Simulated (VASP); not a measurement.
# ScAg3 under changes of volume

One of the cells (18.661 Å³/atom); the others are scaled copies at fixed shape and fractional positions:

```
Ag Sc
1.0
     0.00000    3.34186    3.34186
     3.34186    0.00000    3.34186
     3.34186    3.34186    0.00000
Ag Sc
3 1
Direct
  0.50000 0.50000 0.50000
  0.75000 0.75000 0.75000
  0.25000 0.25000 0.25000
  0.00000 0.00000 0.00000
```

The cell comes from a database or a generator and needn't be the stable form of this composition.

```yaml
Program: VASP 6.6.1
Functional: PBE
Potentials_or_basis: VASP PAW PBE potentials, release 64 (Ag, Sc_sv)
Cutoff: 520 eV
k_mesh: 7 × 7 × 7
Occupations: fermi-dirac, width 0.05 eV
Spin: no spin polarisation
```

```tsv
volume (Å³/atom)	energy over the lowest point (meV/atom)	pressure (GPa)
17.197	42.37	9.4
17.563	23.85	6.8
17.929	?	?
18.661	0.00	0.5
19.027	0.67	-1.1
19.393	4.82	-2.6
```

Problem. What does the run at 17.929 Å³/atom give?

Solution. Energy over the lowest point 11.06 meV/atom; pressure 4.4 GPa.

Worked out: A Birch-Murnaghan fit of order 3 (a polynomial in V^(-2/3)) to the other rows has its minimum at 18.78 Å³/atom with B0 = V·E''(V) = 85 GPa and B' = 5.3. It gives 11.04 meV/atom at 17.929 Å³/atom, against the run's 11.06, and -dE/dV = 4.5 GPa, against 4.4.

Energies are extrapolated to zero smearing.

Time and hardware: 6 timed runs behind this (PBE equation of state; inputs of 4 atoms) took 19 to 20 s of wall time each (median 20 s), on one MPI rank of Intel Xeon 6975P-C (Granite Rapids). Launch command: `mpirun -np 1 vasp_std > vasp.out`. The hosts were shared with other jobs, which can slow a run.
